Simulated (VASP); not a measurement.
# BaCd2Ge2 (I4/mmm) in VASP: single point with r2SCAN

Aim: the single point of BaCd2Ge2 with r2SCAN.

All numbers are computed with VASP 6.6.1; they aren't measurements. Logs are shortened: lines on timing, memory, paths and dates and some standing lists are left out, and cuts for length are marked.

### Step 1. The cell of the first run

The structure is tetragonal, space group I4/mmm (No. 139). Conventional cell: a = 4.724 Å, b = 4.724 Å, c = 11.553 Å, α = 90.00°, β = 90.00°, γ = 90.00°. Ge (site symmetry 4mm) has 1 Ge at 2.60 Å and 4 Cd at 2.85 Å within 3.4 Å. Cd (site symmetry -4m2) has 4 Ge at 2.85 Å and 4 Cd at 3.34 Å and 4 Ba at 3.73 Å within 3.8 Å. Ba (site symmetry 4/mmm) has 10 Ge at 3.59 to 4.48 Å and 8 Cd at 3.73 Å and 4 Ba at 4.72 Å within 4.8 Å.

### Step 2. Single point, r2SCAN

The input, POSCAR:

```
BaCd2Ge2
1.0
    0.0000000000      4.7242980000      0.0000000000
    4.7242980000      0.0000000000      0.0000000000
    2.3621490000      2.3621490000     -5.7766100000
Ge Cd Ba
2 2 1
Direct
    0.3873400000      0.3873400000      0.2253200000
    0.6126600000      0.6126600000      0.7746800000
    0.7500000000      0.2500000000      0.5000000000
    0.2500000000      0.7500000000      0.5000000000
    0.0000000000      0.0000000000      0.0000000000
```

The input, INCAR.step1:

```
PREC = Accurate ; ENCUT = 520
ISMEAR = -1 ; SIGMA = 0.1
LREAL = False ; LASPH = True
NELM = 60 ; NBANDS = 39
GGA = PE ; ALGO = Normal
EDIFF = 1E-4 ; LWAVE = True
LCHARG = False
```

The input, INCAR.step2:

```
PREC = Accurate ; ENCUT = 520
EDIFF = 1E-6 ; ISMEAR = -1
SIGMA = 0.1 ; LREAL = False
LASPH = True ; NELM = 60
ALGO = Normal ; ISIF = 2
LWAVE = False ; LCHARG = True
METAGGA = R2SCAN ; LMIXTAU = True
LELF = True ; LVHAR = True
NBANDS = 39 ; ISTART = 1
```

The input, KPOINTS:

```
Automatic mesh
0
Gamma
  8 8 8
```

Potentials or basis: VASP PAW PBE potentials, release 64 (Ge_d, Cd, Ba_sv).

Started as:

```bash
$ cat potpaw_PBE.64/Ge_d/POTCAR potpaw_PBE.64/Cd/POTCAR potpaw_PBE.64/Ba_sv/POTCAR > POTCAR
$ cp INCAR.step1 INCAR
$ mpirun -np 1 vasp_std > vasp.out
$ cp INCAR.step2 INCAR
$ mpirun -np 1 vasp_std > vasp.out
```

OUTCAR:

```text
PREC = Accurate
   ENCUT = 520
   EDIFF = 1E-6
   ISMEAR = -1
   LREAL = False
   LASPH = True
   NELM = 60
   ISIF = 2
   METAGGA = R2SCAN
   ISTART = 1

 ion  position               nearest neighbor table
   1  0.387  0.387  0.225-   2 2.60   3 2.85   4 2.85   4 2.85   3 2.85   5 3.59   5 3.59   5 3.59
                             5 3.59
   2  0.613  0.613  0.775-   1 2.60   3 2.85   4 2.85   3 2.85   4 2.85   5 3.59   5 3.59   5 3.59
                             5 3.59
   3  0.750  0.250  0.500-   1 2.85   1 2.85   2 2.85   2 2.85   4 3.34   4 3.34   4 3.34   4 3.34
                             5 3.73   5 3.73   5 3.73   5 3.73
   4  0.250  0.750  0.500-   1 2.85   1 2.85   2 2.85   2 2.85   3 3.34   3 3.34   3 3.34   3 3.34
                             5 3.73   5 3.73   5 3.73   5 3.73
   5  0.000  0.000  0.000-   1 3.59   2 3.59   2 3.59   2 3.59   2 3.59   1 3.59   1 3.59   1 3.59
                             4 3.73   3 3.73   4 3.73   3 3.73   3 3.73   4 3.73   4 3.73   3 3.73

  LATTYP: Found a body centered tetragonal cell.
 ALAT       =     4.7242980000
 C/A-ratio  =     2.4454892558

  Lattice vectors:

 A1 = (  -2.3621490000,   2.3621490000,   5.7766100000)
 A2 = (   2.3621490000,  -2.3621490000,   5.7766100000)
 A3 = (   2.3621490000,   2.3621490000,  -5.7766100000)

Analysis of symmetry for initial positions (statically):
=====================================================================
 Subroutine PRICEL returns:
 Original cell was already a primitive cell.

 Routine SETGRP: Setting up the symmetry group for a
 body centered tetragonal supercell.

 Subroutine GETGRP returns: Found 16 space group operations
 (whereof 16 operations were pure point group operations)
 out of a pool of 16 trial point group operations.

The static configuration has the point symmetry D_4h.

Analysis of symmetry for dynamics (positions and initial velocities):
=====================================================================
 Subroutine PRICEL returns:
 Original cell was already a primitive cell.

 Routine SETGRP: Setting up the symmetry group for a
 body centered tetragonal supercell.

 Subroutine GETGRP returns: Found 16 space group operations
 (whereof 16 operations were pure point group operations)
 out of a pool of 16 trial point group operations.

The dynamic configuration has the point symmetry D_4h.

 Subroutine INISYM returns: Found 16 space group operations
 (whereof 16 operations are pure point group operations),
 and found     1 'primitive' translations

----------------------------------------------------------------------------------------

                                     Primitive cell

  volume of cell :     128.9281

  direct lattice vectors                    reciprocal lattice vectors
     0.000000000  4.724298000  0.000000000     0.000000000  0.211671660  0.086555956
     4.724298000  0.000000000  0.000000000     0.211671660  0.000000000  0.086555956
     2.362149000  2.362149000 -5.776610000     0.000000000  0.000000000 -0.173111912

  length of vectors
     4.724298000  4.724298000  6.672984257     0.228684991  0.228684991  0.173111912

  position of ions in fractional coordinates (direct lattice)
     0.387340000  0.387340000  0.225320000
     0.612660000  0.612660000  0.774680000
     0.750000000  0.250000000  0.500000000
     0.250000000  0.750000000  0.500000000
     0.000000000  0.000000000  0.000000000

  ion indices of the primitive-cell ions
   primitive index   ion index
                 1           1
                 2           2
                 3           3
                 4           4
                 5           5

----------------------------------------------------------------------------------------

 KPOINTS: Automatic mesh

Automatic generation of k-mesh.
 Grid dimensions read from file:
 generate k-points for:    8    8    8

 Generating k-lattice:

  Cartesian coordinates                     Fractional coordinates (reciprocal lattice)
     0.000000000  0.026458958  0.010819494     0.125000000  0.000000000  0.000000000
     0.026458958  0.000000000  0.010819494     0.000000000  0.125000000  0.000000000
     0.000000000  0.000000000 -0.021638989     0.000000000  0.000000000  0.125000000

  Length of vectors
     0.028585624  0.028585624  0.021638989

  Shift w.r.t. Gamma in fractional coordinates (k-lattice)
     0.000000000  0.000000000  0.000000000

 Subroutine IBZKPT returns following result:
 ===========================================

 Found     59 irreducible k-points:

 Following reciprocal coordinates:
            Coordinates               Weight
  0.000000  0.000000  0.000000      1.000000
  0.125000  0.000000  0.000000      8.000000
  0.250000  0.000000  0.000000      8.000000
  0.375000  0.000000  0.000000      8.000000
  0.500000  0.000000  0.000000      4.000000
  0.125000  0.125000  0.000000      8.000000
[... 16 lines left out ...]
  0.250000  0.000000  0.125000      4.000000
  0.375000  0.000000  0.125000      8.000000
 [... further k-points ...]
   k-points           NKPTS =     59   k-points in BZ     NKDIM =     59   number of bands    NBANDS=     39
   number of dos      NEDOS =    301   number of ions     NIONS =      5
   total plane-waves  NPLWV =  64800
   dimension x,y,z NGX =    36 NGY =   36 NGZ =   50
   dimension x,y,z NGXF=    72 NGYF=   72 NGZF=  100
   ions per type =               2   2   1
   NGX,Y,Z   is equivalent  to a cutoff of  12.67, 12.67, 12.46 a.u.
   NGXF,Y,Z  is equivalent  to a cutoff of  25.34, 25.34, 24.91 a.u.
 SYSTEM =  unknown system
   PREC   = accura    normal or accurate (medium, high low for compatibility)
   ISTART =      1    job   : 0-new  1-cont  2-samecut
   ICHARG =      0    charge: 1-file 2-atom 10-const
   ISPIN  =      1    spin polarized calculation?
   LNONCOLLINEAR =      F non collinear calculations
   LSORBIT =      F    spin-orbit coupling
   LASPH  =      T    aspherical Exc in radial PAW
   ENCUT  =  520.0 eV  38.22 Ry    6.18 a.u.   8.78  8.78 12.41*2*pi/ulx,y,z
   NELM   =     60;   NELMIN=  2; NELMDL=  0     # of ELM steps
   EDIFF  = 0.1E-05   stopping-criterion for ELM
   LREAL  =      F    real-space projection
   EDIFFG = 0.1E-04   stopping-criterion for IOM
   NSW    =      0    number of steps for IOM
   IBRION =     -1    ionic relax: 0-MD 1-quasi-New 2-CG
   NFREE  =      0    steps in history (QN), initial steepest desc. (CG)
   ISIF   =      2    stress and relaxation
   ISYM   =      2    0-nonsym 1-usesym 2-fastsym
   POTIM  = 0.5000    time-step for ionic-motion
   TEBEG  =    0.0;   TEEND  =   0.0 temperature during run
   PSTRESS=    0.0 pullay stress
   NELECT =      62.0000    total number of electrons
   NUPDOWN=      -1.0000    fix difference up-down
   EMIN   =  10.00;   EMAX   =-10.00  energy-range for DOS
   EFERMI =   0.00;   METHOD = LEGACY
   ISMEAR =    -1;   SIGMA  =   0.10  broadening in eV -4-tet -1-fermi 0-gaus
   EFERMI_NEDOS =   21; number of points for ismear=-14 and -15
   IALGO  =     38    algorithm
   IMIX   =      4    mixing-type and parameters
     AMIX     =   0.40;   BMIX     =  1.00
     AMIX_MAG =   1.60;   BMIX_MAG =  1.00
  volume/ion in A,a.u.               =      25.79       174.01
  Fermi-wavevector in a.u.,A,eV,Ry     =   1.282595  2.423753 22.382261  1.645050
  Thomas-Fermi vector in A             =   2.414897
   LORBIT       =      0    0 simple, 1 ext, 2 COOP (PROOUT), +10 PAW based schemes
   METAGGA = R2SCAN    functional components
   LHFCALC =     F    Hartree Fock is set to
   AEXX    =    0.0000 exact exchange contribution
   IVDW    =     0    specifies the selected vdW correction
   LEPSILON=     F    determine dielectric tensor
   LRPA    =     F    only Hartree local field effects (RPA)
 non-spin polarized calculation
  energy-cutoff  :      520.00
  volume of cell :      128.93
 maximum number of plane-waves:      3498
   NGX = 17   NGY = 17   NGZ = 25

 number of electron      62.0000019 magnetization

 Free energy of the ion-electron system (eV)
  ---------------------------------------------------
  ext. energy  EPLUGINS =         0.00000000
  ---------------------------------------------------
  free energy    TOTEN  =       -96.43170386 eV

  energy without entropy =      -96.38399241  energy(sigma->0) =      -96.40784814

 E-fermi :   3.8704     XC(G=0): -10.7605

 val. band max:        3.8687186380   @ k =  -0.3750   0.0000   0.1250
 cond. band min:       3.9082885802   @ k =  -0.1250  -0.1250   0.3750
 fundamental gap:      0.0395699421
 Fermi energy:         3.8704311278

 k-point     1 :       0.0000    0.0000    0.0000
  band No.  band energies     occupation
      1     -25.4694      2.00000
      2     -21.4116      2.00000
      3     -21.3454      2.00000
      4     -21.3454      2.00000
      5     -21.2872      2.00000
      6     -21.2872      2.00000
[... 31 lines left out ...]
     38       8.9699      0.00000
     39       8.9699      0.00000

 k-point     2 :       0.1250    0.0000    0.0000
  band No.  band energies     occupation
      1     -25.4681      2.00000
      2     -21.4116      2.00000
      3     -21.3455      2.00000
      4     -21.3454      2.00000
      5     -21.2872      2.00000
      6     -21.2872      2.00000
[... 31 lines left out ...]
     38       8.6685      0.00000
     39       8.6950      0.00000

 k-point     3 :       0.2500    0.0000    0.0000
  band No.  band energies     occupation
      1     -25.4652      2.00000
      2     -21.4116      2.00000
      3     -21.3456      2.00000
      4     -21.3456      2.00000
      5     -21.2872      2.00000
      6     -21.2871      2.00000
[... 31 lines left out ...]
     38       8.2542      0.00000
     39       8.2640      0.00000

 k-point     4 :       0.3750    0.0000    0.0000
  band No.  band energies     occupation
      1     -25.4622      2.00000
      2     -21.4116      2.00000
      3     -21.3458      2.00000
      4     -21.3457      2.00000
      5     -21.2872      2.00000
      6     -21.2869      2.00000
[... 31 lines left out ...]
     38       8.6796      0.00000
     39       8.9327      0.00000
[... 754 lines left out ...]
     38       8.6386      0.00000
     39       8.6878      0.00000

 k-point    23 :       0.2500    0.0000    0.1250
  band No.  band energies     occupation
      1     -25.4652      2.00000
      2     -21.4116      2.00000
      3     -21.3455      2.00000
      4     -21.3455      2.00000
      5     -21.2873      2.00000
      6     -21.2871      2.00000
[... 31 lines left out ...]
     38       8.1300      0.00000
     39       8.4529      0.00000

 k-point    24 :       0.3750    0.0000    0.1250
  band No.  band energies     occupation
      1     -25.4622      2.00000
      2     -21.4115      2.00000
      3     -21.3457      2.00000
      4     -21.3456      2.00000
      5     -21.2873      2.00000
      6     -21.2870      2.00000
[... 31 lines left out ...]
     38       8.3891      0.00000
     39       8.5179      0.00000

 [... further k-points ...]
[... 5 lines left out ...]
  --------------------------------------------------------------------------------------
  -------------------------------------------------------------------------------------
  Total       -0.5462743     -0.5462743     -0.9331203      0.0000000     -0.0000000      0.0000000
  in kB       -6.7884985     -6.7884985    -11.5957971      0.0000000     -0.0000000      0.0000000
  external PRESSURE =      -8.3909313 kB  Pullay stress =       0.0000000 kB

 VOLUME and BASIS-vectors are now :
 -----------------------------------------------------------------------------
  energy-cutoff  :      520.00
  volume of cell :      128.93
      direct lattice vectors                 reciprocal lattice vectors
     0.000000000  4.724298000  0.000000000     0.000000000  0.211671660  0.086555956
     4.724298000  0.000000000  0.000000000     0.211671660  0.000000000  0.086555956
     2.362149000  2.362149000 -5.776610000     0.000000000  0.000000000 -0.173111912

 POSITION                                       TOTAL-FORCE (eV/Angst)
 -----------------------------------------------------------------------------------
      2.36215      2.36215     -1.30159        -0.000000     -0.000000      0.014595
      4.72430      4.72430     -4.47502         0.000000      0.000000     -0.014595
      2.36215      4.72430     -2.88830         0.000000     -0.000000     -0.000000
      4.72430      2.36215     -2.88830        -0.000000     -0.000000      0.000000
      0.00000      0.00000      0.00000         0.000000      0.000000     -0.000000
 -----------------------------------------------------------------------------------
    total drift:                                0.000000     -0.000000      0.000000

  FREE ENERGIE OF THE ION-ELECTRON SYSTEM (eV)
  ---------------------------------------------------
  free  energy   TOTEN  =       -96.4317038630 eV

  energy  without entropy=      -96.3839924082  energy(sigma->0) =      -96.40784814
```

Wall time 17 min (1 thread of Intel Xeon Platinum 8488C (Sapphire Rapids), shared host); peak memory 0.45 GiB.

What came out:

```yaml
Free_energy: -96.4317 eV
Pressure: -0.8 GPa
Largest_force: 0.015 eV/Å
Band_gap_on_the_k_mesh: zero (bands 31 and 32 overlap by 0.85 eV)
```

Forces on the atoms (eV/Å):
```
Ge   0.000  0.000  0.015
Ge   0.000  0.000 -0.015
Cd   0.000  0.000  0.000
Cd   0.000  0.000  0.000
Ba   0.000  0.000  0.000
```

Levels at points of the mesh, in eV from the Fermi level:
```
           k point  band 29  band 30  band 31  band 32  band 33  band 34
(0.00, 0.00, 0.00)    -2.02    -0.52    -0.52     0.06     0.07     1.95
(0.50, 0.00, 0.00)    -1.89    -1.10    -0.15    -0.02     1.07     1.91
(0.50, 0.50, 0.00)    -3.46    -2.31    -2.02     0.51     2.16     2.19
(0.00, 0.00, 0.50)    -1.47    -1.01    -0.87     0.75     0.75     0.75
```

Caveat: the PAW data sets were made with another functional, which shifts forces and pressure a little; spin-orbit coupling is left out, which moves the levels of the heavy elements.

The gap in the log of VASP goes by the Fermi energy; the results here count the filled bands.